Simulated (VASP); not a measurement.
# Mg3Fe (Pmm2) in VASP: notebook

Aim: see how the results for Mg3Fe move with the level of theory and the settings. Levels: PBE+U, revPBE+D2+U, PBEsol+D3+U. Tasks: relaxation of cell and atoms, density of states, electron localisation function.

All numbers are computed with VASP 6.6.1; they aren't measurements. Logs are shortened: lines on timing, memory, paths and dates and some standing lists are left out, and cuts for length are marked.

## (1) The crystal as given

It takes space group Pmm2 (No. 25, orthorhombic). Conventional cell: a = 2.933 Å, b = 4.670 Å, c = 5.149 Å, α = 90.00°, β = 90.00°, γ = 90.00°. Around Fe (site symmetry mm2) lie 10 Mg at 2.80 to 2.98 Å and 2 Fe at 2.93 Å. Mg (site symmetry mm2) is surrounded by 10 Mg at 2.80 to 3.13 Å and 2 Fe at 2.80 Å. Mg (site symmetry mm2) has 8 Mg at 2.80 to 3.13 Å and 4 Fe at 2.88 Å as nearest neighbours. Mg (site symmetry mm2) is surrounded by 8 Mg at 2.93 Å and 4 Fe at 2.94 to 2.98 Å.

The cell comes from a database or a generator and needn't be the stable form of this composition.

## (2) Relaxation of cell and atoms, PBE+U, collinear spin, ferromagnetic start

File INCAR:

```
PREC = Accurate
ENCUT = 600
EDIFF = 1E-6
ISMEAR = -1
SIGMA = 0.05
LREAL = F
LASPH = T
NELM = 150
ALGO = Normal
ISIF = 3
LWAVE = F
LCHARG = F
ISPIN = 2
MAGMOM = 3 0 0 0
LORBIT = 11
LMAXMIX = 4
LDAU = T
LDAUTYPE = 2
LDAUL = 2 -1
LDAUU = 8 0
LDAUJ = 0 0
LDAUPRINT = 1
GGA = PE
IBRION = 2
NSW = 40
EDIFFG = -0.01
```

File KPOINTS:

```
Automatic mesh
0
Gamma
  7 5 4
```

File POSCAR:

```
Mg3Fe
1.0
    2.9333910000      0.0000000000      0.0000000000
    0.0000000000      4.6695680000      0.0000000000
    0.0000000000      0.0000000000      5.1488220000
Fe Mg
1 3
Direct
    0.0000000000      0.0000000000      0.1588130000
    0.0000000000      0.5000000000      0.8578410000
    0.5000000000      0.5000000000      0.3201740000
    0.5000000000      0.0000000000      0.6631730000
```

Potentials or basis: VASP PAW PBE potentials, release 64 (Fe, Mg).

Run with:

```sh
$ cat potpaw_PBE.64/Fe/POTCAR potpaw_PBE.64/Mg/POTCAR > POTCAR
$ mpirun -np 1 vasp_std > vasp.out
```

OUTCAR:

```text
PREC = Accurate
   ENCUT = 600
   EDIFF = 1E-6
   ISMEAR = -1
   LREAL = F
   LASPH = T
   NELM = 150
   ISIF = 3
   ISPIN = 2
   LORBIT = 11
   GGA = PE
   IBRION = 2
   NSW = 40
   EDIFFG = -0.01

 ion  position               nearest neighbor table
   1  0.000  0.000  0.159-   2 2.80   2 2.80   3 2.88   3 2.88   3 2.88   3 2.88   4 2.94   4 2.94
                             4 2.98   4 2.98
   2  0.000  0.500  0.858-   3 2.80   3 2.80   1 2.80   1 2.80   4 2.93   4 2.93   4 2.93   4 2.93
                             3 3.13   3 3.13
   3  0.500  0.500  0.320-   2 2.80   2 2.80   1 2.88   1 2.88   1 2.88   1 2.88   4 2.93   4 2.93
                             2 3.13   2 3.13
   4  0.500  0.000  0.663-   3 2.93   3 2.93   2 2.93   2 2.93   2 2.93   2 2.93   1 2.94   1 2.94
                             1 2.98   1 2.98

  LATTYP: Found a simple orthorhombic cell.
 ALAT       =     2.9333910000
 B/A-ratio  =     1.5918668872
 C/A-ratio  =     1.7552457207

  Lattice vectors:

 A1 = (   2.9333910000,   0.0000000000,   0.0000000000)
 A2 = (   0.0000000000,   4.6695680000,   0.0000000000)
 A3 = (   0.0000000000,   0.0000000000,   5.1488220000)

Analysis of symmetry for initial positions (statically):
=====================================================================
 Subroutine PRICEL returns:
 Original cell was already a primitive cell.

 Routine SETGRP: Setting up the symmetry group for a
 simple orthorhombic supercell.

 Subroutine GETGRP returns: Found  4 space group operations
 (whereof  4 operations were pure point group operations)
 out of a pool of  8 trial point group operations.

The static configuration has the point symmetry C_2v.

Analysis of symmetry for dynamics (positions and initial velocities):
=====================================================================
 Subroutine PRICEL returns:
 Original cell was already a primitive cell.

 Routine SETGRP: Setting up the symmetry group for a
 simple orthorhombic supercell.

 Subroutine GETGRP returns: Found  4 space group operations
 (whereof  4 operations were pure point group operations)
 out of a pool of  8 trial point group operations.

The dynamic configuration has the point symmetry C_2v.

Analysis of structural, dynamic, and magnetic symmetry:
=====================================================================
 Subroutine PRICEL returns:
 Original cell was already a primitive cell.

 Routine SETGRP: Setting up the symmetry group for a
 simple orthorhombic supercell.

 Subroutine GETGRP returns: Found  4 space group operations
 (whereof  4 operations were pure point group operations)
 out of a pool of  8 trial point group operations.

The overall configuration has the point symmetry C_2v.

 Subroutine INISYM returns: Found  4 space group operations
 (whereof  4 operations are pure point group operations),
 and found     1 'primitive' translations

----------------------------------------------------------------------------------------

                                     Primitive cell

  volume of cell :      70.5269

  direct lattice vectors                    reciprocal lattice vectors
     2.933391000  0.000000000  0.000000000     0.340902389  0.000000000  0.000000000
     0.000000000  4.669568000  0.000000000     0.000000000  0.214152573  0.000000000
     0.000000000  0.000000000  5.148822000     0.000000000  0.000000000  0.194219183

  length of vectors
     2.933391000  4.669568000  5.148822000     0.340902389  0.214152573  0.194219183

  position of ions in fractional coordinates (direct lattice)
     0.000000000  0.000000000  0.158813000
     0.000000000  0.500000000  0.857841000
     0.500000000  0.500000000  0.320174000
     0.500000000  0.000000000  0.663173000

  ion indices of the primitive-cell ions
   primitive index   ion index
[... 99 lines left out ...]
  Thomas-Fermi vector in A             =   2.083788
   LORBIT       =     11    0 simple, 1 ext, 2 COOP (PROOUT), +10 PAW based schemes
 LDA+U is selected, type is set to LDAUTYPE =  2
   angular momentum for each species LDAUL =     2   -1
   U (eV)           for each species LDAUU =   8.0  0.0
   J (eV)           for each species LDAUJ =   0.0  0.0
   GGA     = PE    functional components
   LHFCALC =     F    Hartree Fock is set to
   AEXX    =    0.0000 exact exchange contribution
   IVDW    =     0    specifies the selected vdW correction
   LEPSILON=     F    determine dielectric tensor
   LRPA    =     F    only Hartree local field effects (RPA)
 conjugate gradient relaxation of ions
 spin polarized calculation
  energy-cutoff  :      600.00
  volume of cell :       70.53
 maximum number of plane-waves:      2374
 NGX is ok and might be reduce to    24
   NGX = 11   NGY = 19   NGZ = 21

--------------------------------------- Ionic step        1  -------------------------------------------

 number of electron      14.0000003 magnetization       3.4178752

 Free energy of the ion-electron system (eV)
  ---------------------------------------------------
  ext. energy  EPLUGINS =         0.00000000
  ---------------------------------------------------
  free energy    TOTEN  =        -7.73827820 eV

  energy without entropy =       -7.72293208  energy(sigma->0) =       -7.73060514

------------------------ aborting loop because EDIFF is reached ----------------------------------------

  FORCE on cell =-STRESS in cart. coord.  units (eV):
  Direction    XX          YY          ZZ          XY          YZ          ZX
  --------------------------------------------------------------------------------------
  -------------------------------------------------------------------------------------
  Total        4.3088673      5.2193825      4.4743700      0.0000000      0.0000000      0.0000000
  in kB       97.8856814    118.5700957    101.6454492      0.0000000      0.0000000      0.0000000
  external PRESSURE =     106.0337421 kB  Pullay stress =       0.0000000 kB
[... 95 lines left out ...]
  FREE ENERGIE OF THE ION-ELECTRON SYSTEM (eV)
  ---------------------------------------------------
  free  energy   TOTEN  =        -8.2784217699 eV

  energy  without entropy=       -8.2650185707  energy(sigma->0) =       -8.27172017

[... ionic steps 4 to 14 ...]

--------------------------------------- Ionic step       15  -------------------------------------------

 number of electron      13.9999993 magnetization       3.0385047

------------------------ aborting loop because EDIFF is reached ----------------------------------------
[... 65 lines left out ...]
  FREE ENERGIE OF THE ION-ELECTRON SYSTEM (eV)
  ---------------------------------------------------
  free  energy   TOTEN  =        -8.2860330594 eV

  energy  without entropy=       -8.2734286482  energy(sigma->0) =       -8.27973085

atom =   1  type =  1  l = 2

 onsite density matrix

spin component  1

  0.9514  0.0000  0.0000  0.0000  0.0000
  0.0000  0.9486  0.0000  0.0000  0.0000
  0.0000  0.0000  0.9382  0.0000 -0.0046
  0.0000  0.0000  0.0000  0.9519  0.0000
  0.0000  0.0000 -0.0046  0.0000  0.9400

spin component  2

  0.0072  0.0000  0.0000  0.0000  0.0000
  0.0000  0.0072  0.0000  0.0000  0.0000
  0.0000  0.0000  0.8750  0.0000 -0.0071
  0.0000  0.0000  0.0000  0.0073  0.0000
  0.0000  0.0000 -0.0071  0.0000  0.8642

 occupancies and eigenvectors

  o =  0.0072  v =  0.0000  0.0000  0.0000  0.0000  0.0000  1.0000  0.0000  0.0000  0.0000  0.0000      0.0000  0.0000  0.0000  0.0000  0.0000  0.0000  0.0000  0.0000  0.0000  0.0000
  o =  0.0072  v =  0.0000  0.0000  0.0000  0.0000  0.0000  0.0000  1.0000  0.0000  0.0000  0.0000      0.0000  0.0000  0.0000  0.0000  0.0000  0.0000  0.0000  0.0000  0.0000  0.0000
  o =  0.0073  v =  0.0000  0.0000  0.0000  0.0000  0.0000  0.0000  0.0000  0.0000  1.0000  0.0000      0.0000  0.0000  0.0000  0.0000  0.0000  0.0000  0.0000  0.0000  0.0000  0.0000
  o =  0.8606  v =  0.0000  0.0000  0.0000  0.0000  0.0000  0.0000  0.0000 -0.4451  0.0000 -0.8955      0.0000  0.0000  0.0000  0.0000  0.0000  0.0000  0.0000  0.0000  0.0000  0.0000
  o =  0.8785  v =  0.0000  0.0000  0.0000  0.0000  0.0000  0.0000  0.0000 -0.8955  0.0000  0.4451      0.0000  0.0000  0.0000  0.0000  0.0000  0.0000  0.0000  0.0000  0.0000  0.0000
  o =  0.9345  v =  0.0000  0.0000  0.7739  0.0000  0.6333  0.0000  0.0000  0.0000  0.0000  0.0000      0.0000  0.0000  0.0000  0.0000  0.0000  0.0000  0.0000  0.0000  0.0000  0.0000
  o =  0.9438  v =  0.0000  0.0000 -0.6333  0.0000  0.7739  0.0000  0.0000  0.0000  0.0000  0.0000      0.0000  0.0000  0.0000  0.0000  0.0000  0.0000  0.0000  0.0000  0.0000  0.0000
  o =  0.9486  v =  0.0000  1.0000  0.0000  0.0000  0.0000  0.0000  0.0000  0.0000  0.0000  0.0000      0.0000  0.0000  0.0000  0.0000  0.0000  0.0000  0.0000  0.0000  0.0000  0.0000
  o =  0.9514  v =  1.0000  0.0000  0.0000  0.0000  0.0000  0.0000  0.0000  0.0000  0.0000  0.0000      0.0000  0.0000  0.0000  0.0000  0.0000  0.0000  0.0000  0.0000  0.0000  0.0000
  o =  0.9519  v =  0.0000  0.0000  0.0000  1.0000 -0.0000  0.0000  0.0000  0.0000  0.0000  0.0000      0.0000  0.0000  0.0000  0.0000  0.0000  0.0000  0.0000  0.0000  0.0000  0.0000

--------------------------------------- Ionic step       17  -------------------------------------------

 number of electron      13.9999993 magnetization       3.0369904

 Free energy of the ion-electron system (eV)
  ---------------------------------------------------
  ext. energy  EPLUGINS =         0.00000000
  ---------------------------------------------------
  free energy    TOTEN  =        -8.28608758 eV

  energy without entropy =       -8.27345972  energy(sigma->0) =       -8.27977365

 E-fermi :   2.8784     XC(G=0):  -9.0875

 val. band max:        2.8316515617   @ k =   0.0000   0.0000   0.0000
 cond. band min:       2.8883128398   @ k =   0.4286   0.2000   0.2500
 fundamental gap:      0.0566612781
 Fermi energy:         2.8783522625

 spin component 1

 k-point     1 :       0.0000    0.0000    0.0000
  band No.  band energies     occupation
      1      -4.1901      1.00000
      2      -2.1405      1.00000
      3      -1.7799      1.00000
      4      -1.7612      1.00000
      5      -1.5595      1.00000
      6      -1.5535      1.00000
      7       0.9998      1.00000
      8       1.3689      1.00000
      9       1.5890      1.00000
     10       2.8317      0.71789
     11       6.2817      0.00000
     12       7.1167      0.00000
[... 788 lines left out ...]
  FREE ENERGIE OF THE ION-ELECTRON SYSTEM (eV)
  ---------------------------------------------------
  free  energy   TOTEN  =        -8.2860875779 eV

  energy  without entropy=       -8.2734597248  energy(sigma->0) =       -8.27977365

 reached required accuracy - stopping structural energy minimisation

 total charge

# of ion       s       p       d       tot
------------------------------------------
    1        0.334   0.228   6.465   7.027
    2        0.214   0.141   0.013   0.368
    3        0.210   0.135   0.013   0.358
    4        0.205   0.136   0.013   0.354
--------------------------------------------------
tot          0.963   0.640   6.504   8.108

 magnetization (x)

# of ion       s       p       d       tot
------------------------------------------
    1        0.036   0.020   2.961   3.017
    2       -0.001  -0.000  -0.000  -0.002
    3       -0.007  -0.000  -0.000  -0.007
    4       -0.006  -0.004  -0.000  -0.009
--------------------------------------------------
tot          0.022   0.015   2.961   2.998
```

Wall time 12 min (1 thread of Intel Xeon Platinum 8375C at 2.90GHz (Ice Lake), shared host); peak memory 0.29 GiB.

Results:

```
Free energy                                           : -8.2861 eV
Relaxed volume                                        : 20.54 Å³/atom
Relaxed cell                                          : a = 3.095 Å, b = 4.938 Å, c = 5.376 Å, α = 90.00°, β = 90.00°, γ = 90.00°
Space group after relaxing (to 0.05 Å)                : Pmm2 (No. 25)
Energy gained by relaxing                             : 137.0 meV/atom
Ionic steps                                           : 17
Pressure after relaxing                               : 0.0 GPa
Largest force after relaxing                          : 0.007 eV/Å
Band gap on the k mesh                                : none (metal or under the smearing width)
Net moment                                            : 3.04 μB per cell
Site moments                                          : Fe +3.02; Mg -0.00, -0.01 μB
Valence electrons inside the program's atomic spheres : Fe 7.03; Mg 0.37, 0.36, 0.35
```

Forces in eV/Å, atoms in the order of the input:
```
Fe   0.000  0.000 -0.007
Mg   0.000  0.000 -0.003
Mg   0.000  0.000  0.004
Mg   0.000  0.000  0.007
```

Step by step:
```csv
step,energy change (eV),largest force (eV/Å),pressure (GPa),volume (Å³)
1,0.0000,0.7172,10.60,70.53
2,-0.5398,0.1790,-0.41,83.12
3,-0.5401,0.1836,-0.33,82.90
4,-0.5404,0.1902,-0.19,82.61
5,-0.5404,0.1963,-0.06,82.36
6,-0.5437,0.1409,-0.02,82.25
7,-0.5458,0.0525,0.06,82.08
8,-0.5465,0.0405,0.02,82.17
9,-0.5469,0.0386,-0.05,82.29
10,-0.5471,0.0317,0.00,82.19
11,-0.5473,0.0266,0.03,82.12
12,-0.5474,0.0207,0.10,81.96
13,-0.5476,0.0182,0.03,82.08
14,-0.5477,0.0169,0.03,82.16
15,-0.5477,0.0110,-0.07,82.32
16,-0.5478,0.0115,-0.07,82.27
17,-0.5478,0.0074,0.00,82.17
```

Final structure:
```cif
data_structure
_symmetry_space_group_name_H-M 'P 1'
_symmetry_Int_Tables_number 1
_cell_length_a 3.0955
_cell_length_b 4.9383
_cell_length_c 5.3757
_cell_angle_alpha 90.000
_cell_angle_beta 90.000
_cell_angle_gamma 90.000
_cell_volume 82.17
loop_
_atom_site_label
_atom_site_type_symbol
_atom_site_fract_x
_atom_site_fract_y
_atom_site_fract_z
_atom_site_occupancy
Fe1 Fe 0.00000 0.00000 0.16797 1
Mg1 Mg 0.00000 0.50000 0.84168 1
Mg2 Mg 0.50000 0.50000 0.32606 1
Mg3 Mg 0.50000 0.00000 0.66429 1
```

Levels at points of the mesh, in eV from the Fermi level:
Spin up:
| k point | band 7 | band 8 | band 9 | band 10 | band 11 | band 12 |
| --- | --- | --- | --- | --- | --- | --- |
| (0.00, 0.00, 0.00) | -1.88 | -1.51 | -1.29 | -0.05 | 3.40 | 4.24 |
| (0.00, 0.00, 0.50) | -4.03 | 0.03 | 0.14 | 0.52 | 1.29 | 4.39 |
Spin down:
```csv
k point,band 3,band 4,band 5,band 6,band 7,band 8,band 9,band 10
"(0.00, 0.00, 0.00)",-2.58,-1.80,-1.22,-0.86,0.56,2.70,3.59,4.33
"(0.00, 0.00, 0.50)",-2.54,-2.19,-0.42,0.27,0.59,1.89,4.59,5.12
```

Eigenvalues of the final occupation matrices:
| site | spin | trace | eigenvalues |
| --- | --- | --- | --- |
| site 1 d | 1 | 4.73 | 0.93 0.94 0.95 0.95 0.95 |
| site 1 d | 2 | 1.76 | 0.01 0.01 0.01 0.86 0.88 |

Caveat: the volume moved by over 15 % at a fixed basis, so the end points are rough; the U is typed as a test and isn't derived for this compound. The state reached can hang on the start; a lower one may exist.

[end of part 1 of 2]
